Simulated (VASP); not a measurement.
# Sc3Hg (Pm-3m) in VASP: notebook, part 2 of 2

VASP 6.6.1. Earlier steps stand in the parts before.

## Step 3: Single point, PBEsol

INCAR

```
PREC = Accurate ; ENCUT = 520
EDIFF = 1E-6 ; ISMEAR = -1
SIGMA = 0.1 ; LREAL = False
LASPH = True ; NELM = 100
ALGO = Normal ; ISIF = 2
LWAVE = False ; LCHARG = False
GGA = PS ; NBANDS = 30
```

KPOINTS

```
regular mesh
0
Gamma
  6 6 6
```

POSCAR

```
Sc3Hg
1.0
    4.4646510000      0.0000000000      0.0000000000
    0.0000000000      4.4646510000      0.0000000000
    0.0000000000      0.0000000000      4.4646510000
Sc Hg
3 1
Direct
    0.0000000000      0.5000000000      0.5000000000
    0.5000000000      0.0000000000      0.5000000000
    0.5000000000      0.5000000000      0.0000000000
    0.0000000000      0.0000000000      0.0000000000
```

Potentials or basis: VASP PAW PBE potentials, release 64 (Sc_sv, Hg).

Command:

```console
$ cat potpaw_PBE.64/Sc_sv/POTCAR potpaw_PBE.64/Hg/POTCAR > POTCAR
$ mpirun -np 1 vasp_std > vasp.out
```

OUTCAR:

```text
PREC = Accurate
   ENCUT = 520
   EDIFF = 1E-6
   ISMEAR = -1
   LREAL = False
   LASPH = True
   NELM = 100
   ISIF = 2
   GGA = PS

 ion  position               nearest neighbor table
   1  0.000  0.500  0.500-   2 3.16   3 3.16   4 3.16   3 3.16   4 3.16   2 3.16   4 3.16   4 3.16
                             2 3.16   3 3.16   3 3.16   2 3.16
   2  0.500  0.000  0.500-   1 3.16   3 3.16   4 3.16   3 3.16   4 3.16   1 3.16   3 3.16   3 3.16
                             1 3.16   4 3.16   4 3.16   1 3.16
   3  0.500  0.500  0.000-   1 3.16   2 3.16   4 3.16   1 3.16   2 3.16   2 3.16   4 3.16   2 3.16
                             1 3.16   4 3.16   1 3.16   4 3.16
   4  0.000  0.000  0.000-   1 3.16   2 3.16   3 3.16   1 3.16   2 3.16   1 3.16   3 3.16   1 3.16
                             2 3.16   3 3.16   2 3.16   3 3.16

  LATTYP: Found a simple cubic cell.
 ALAT       =     4.4646510000

  Lattice vectors:

 A1 = (   4.4646510000,   0.0000000000,   0.0000000000)
 A2 = (   0.0000000000,   4.4646510000,   0.0000000000)
 A3 = (   0.0000000000,   0.0000000000,   4.4646510000)

Analysis of symmetry for initial positions (statically):
=====================================================================
 Subroutine PRICEL returns:
 Original cell was already a primitive cell.

 Routine SETGRP: Setting up the symmetry group for a
 simple cubic supercell.

 Subroutine GETGRP returns: Found 48 space group operations
 (whereof 48 operations were pure point group operations)
 out of a pool of 48 trial point group operations.

The static configuration has the point symmetry O_h .

Analysis of symmetry for dynamics (positions and initial velocities):
=====================================================================
 Subroutine PRICEL returns:
 Original cell was already a primitive cell.

 Routine SETGRP: Setting up the symmetry group for a
 simple cubic supercell.

 Subroutine GETGRP returns: Found 48 space group operations
 (whereof 48 operations were pure point group operations)
 out of a pool of 48 trial point group operations.

The dynamic configuration has the point symmetry O_h .

 Subroutine INISYM returns: Found 48 space group operations
 (whereof 48 operations are pure point group operations),
 and found     1 'primitive' translations

----------------------------------------------------------------------------------------

                                     Primitive cell

  volume of cell :      88.9944

  direct lattice vectors                    reciprocal lattice vectors
     4.464651000  0.000000000  0.000000000     0.223981673  0.000000000  0.000000000
     0.000000000  4.464651000  0.000000000     0.000000000  0.223981673  0.000000000
     0.000000000  0.000000000  4.464651000     0.000000000  0.000000000  0.223981673

  length of vectors
     4.464651000  4.464651000  4.464651000     0.223981673  0.223981673  0.223981673

  position of ions in fractional coordinates (direct lattice)
     0.000000000  0.500000000  0.500000000
     0.500000000  0.000000000  0.500000000
     0.500000000  0.500000000  0.000000000
     0.000000000  0.000000000  0.000000000

  ion indices of the primitive-cell ions
   primitive index   ion index
                 1           1
                 2           2
                 3           3
[... 25 lines left out ...]

 Found     20 irreducible k-points:

 Following reciprocal coordinates:
            Coordinates               Weight
  0.000000  0.000000  0.000000      1.000000
  0.166667  0.000000  0.000000      6.000000
  0.333333  0.000000  0.000000      6.000000
  0.500000  0.000000  0.000000      3.000000
  0.166667  0.166667  0.000000     12.000000
  0.333333  0.166667  0.000000     24.000000
[... 12 lines left out ...]
  0.500000  0.500000  0.333333      6.000000
  0.500000  0.500000  0.500000      1.000000
   k-points           NKPTS =     20   k-points in BZ     NKDIM =     20   number of bands    NBANDS=     30
   number of dos      NEDOS =    301   number of ions     NIONS =      4
   total plane-waves  NPLWV =  46656
   dimension x,y,z NGX =    36 NGY =   36 NGZ =   36
   dimension x,y,z NGXF=    72 NGYF=   72 NGZF=   72
   ions per type =               3   1
   NGX,Y,Z   is equivalent  to a cutoff of  13.40, 13.40, 13.40 a.u.
   NGXF,Y,Z  is equivalent  to a cutoff of  26.81, 26.81, 26.81 a.u.
 SYSTEM =  unknown system
   PREC   = accura    normal or accurate (medium, high low for compatibility)
   ISTART =      0    job   : 0-new  1-cont  2-samecut
   ICHARG =      2    charge: 1-file 2-atom 10-const
   ISPIN  =      1    spin polarized calculation?
   LNONCOLLINEAR =      F non collinear calculations
   LSORBIT =      F    spin-orbit coupling
   LASPH  =      T    aspherical Exc in radial PAW
   ENCUT  =  520.0 eV  38.22 Ry    6.18 a.u.   8.30  8.30  8.30*2*pi/ulx,y,z
   NELM   =    100;   NELMIN=  2; NELMDL= -5     # of ELM steps
   EDIFF  = 0.1E-05   stopping-criterion for ELM
   LREAL  =      F    real-space projection
   EDIFFG = 0.1E-04   stopping-criterion for IOM
   NSW    =      0    number of steps for IOM
   IBRION =     -1    ionic relax: 0-MD 1-quasi-New 2-CG
   NFREE  =      0    steps in history (QN), initial steepest desc. (CG)
   ISIF   =      2    stress and relaxation
   ISYM   =      2    0-nonsym 1-usesym 2-fastsym
   POTIM  = 0.5000    time-step for ionic-motion
   TEBEG  =    0.0;   TEEND  =   0.0 temperature during run
   PSTRESS=    0.0 pullay stress
   NELECT =      45.0000    total number of electrons
   NUPDOWN=      -1.0000    fix difference up-down
   EMIN   =  10.00;   EMAX   =-10.00  energy-range for DOS
   EFERMI =   0.00;   METHOD = LEGACY
   ISMEAR =    -1;   SIGMA  =   0.10  broadening in eV -4-tet -1-fermi 0-gaus
   EFERMI_NEDOS =   21; number of points for ismear=-14 and -15
   IALGO  =     38    algorithm
   IMIX   =      4    mixing-type and parameters
     AMIX     =   0.40;   BMIX     =  1.00
     AMIX_MAG =   1.60;   BMIX_MAG =  1.00
  volume/ion in A,a.u.               =      22.25       150.14
  Fermi-wavevector in a.u.,A,eV,Ry     =   1.304242  2.464660 23.144149  1.701047
  Thomas-Fermi vector in A             =   2.435191
   LORBIT       =      0    0 simple, 1 ext, 2 COOP (PROOUT), +10 PAW based schemes
   GGA     = PS    functional components
   LHFCALC =     F    Hartree Fock is set to
   AEXX    =    0.0000 exact exchange contribution
   IVDW    =     0    specifies the selected vdW correction
   LEPSILON=     F    determine dielectric tensor
   LRPA    =     F    only Hartree local field effects (RPA)
 non-spin polarized calculation
  energy-cutoff  :      520.00
  volume of cell :       88.99
 maximum number of plane-waves:      2440
 NGX is ok and might be reduce to    36
   NGX = 17   NGY = 17   NGZ = 17

 number of electron      44.9999993 magnetization

 Free energy of the ion-electron system (eV)
  ---------------------------------------------------
  ext. energy  EPLUGINS =         0.00000000
  ---------------------------------------------------
  free energy    TOTEN  =       -21.59151511 eV

  energy without entropy =      -21.39452350  energy(sigma->0) =      -21.49301930

 E-fermi :   4.0937     XC(G=0): -10.6590

 val. band max:        4.0671737572   @ k =   0.3333   0.0000   0.0000
 cond. band min:       4.0938547010   @ k =   0.5000   0.0000   0.0000
 fundamental gap:      0.0266809438
 Fermi energy:         4.0936779275

 k-point     1 :       0.0000    0.0000    0.0000
  band No.  band energies     occupation
      1     -45.3149      2.00000
      2     -45.2236      2.00000
      3     -45.2236      2.00000
      4     -24.1861      2.00000
      5     -24.1861      2.00000
      6     -24.1861      2.00000
[... 649 lines left out ...]
     29       6.5302      0.00000
     30       6.5302      0.00000

------------------------ aborting loop because EDIFF is reached ----------------------------------------

  FORCE on cell =-STRESS in cart. coord.  units (eV):
  Direction    XX          YY          ZZ          XY          YZ          ZX
  --------------------------------------------------------------------------------------
  -------------------------------------------------------------------------------------
  Total       -1.3469342     -1.3469342     -1.3469342      0.0000000      0.0000000     -0.0000000
  in kB      -24.2490328    -24.2490328    -24.2490328      0.0000000      0.0000000     -0.0000000
  external PRESSURE =     -24.2490328 kB  Pullay stress =       0.0000000 kB

 VOLUME and BASIS-vectors are now :
 -----------------------------------------------------------------------------
  energy-cutoff  :      520.00
  volume of cell :       88.99
      direct lattice vectors                 reciprocal lattice vectors
     4.464651000  0.000000000  0.000000000     0.223981673  0.000000000  0.000000000
     0.000000000  4.464651000  0.000000000     0.000000000  0.223981673  0.000000000
     0.000000000  0.000000000  4.464651000     0.000000000  0.000000000  0.223981673

 POSITION                                       TOTAL-FORCE (eV/Angst)
 -----------------------------------------------------------------------------------
      0.00000      2.23233      2.23233         0.000000      0.000000      0.000000
      2.23233      0.00000      2.23233         0.000000      0.000000      0.000000
      2.23233      2.23233      0.00000         0.000000      0.000000      0.000000
      0.00000      0.00000      0.00000         0.000000      0.000000      0.000000
 -----------------------------------------------------------------------------------
    total drift:                                0.000000      0.000000      0.000000

  FREE ENERGIE OF THE ION-ELECTRON SYSTEM (eV)
  ---------------------------------------------------
  free  energy   TOTEN  =       -21.5915151053 eV

  energy  without entropy=      -21.3945234954  energy(sigma->0) =      -21.49301930
```

stdout:

```text
POSCAR found type information on POSCAR ScHg
 POSCAR found :  2 types and       4 ions
 scaLAPACK will be used
 -----------------------------------------------------------------------------
|                                                                             |
|                                                                             |
|     You enforced a specific xc type in the INCAR file but a different       |
|     I HOPE YOU KNOW WHAT YOU ARE DOING!                                     |
|                                                                             |
 -----------------------------------------------------------------------------

 LDA part: xc-table for (Slater+PW92), standard interpolation
 POSCAR, INCAR and KPOINTS ok, starting setup
 FFT: planning ... GRIDC
 FFT: planning ... GRID_SOFT
 FFT: planning ... GRID
 WAVECAR not read
 entering main loop
```

It took 81 s on 1 thread of Intel Xeon 8259CL, shared host; peak memory 0.22 GiB.

What came out:

| Item | Value |
| --- | --- |
| Free energy | -21.5915 eV |
| Pressure | -2.4 GPa |
| Band gap on the k mesh | zero (an odd number of electrons rules out a gap without spin polarisation) |

Caveat: the PAW data sets were made with another functional, which shifts forces and pressure a little; spin-orbit coupling is left out, which moves the levels of the heavy elements.

The gap in the log of VASP goes by the Fermi energy; the results here count the filled bands.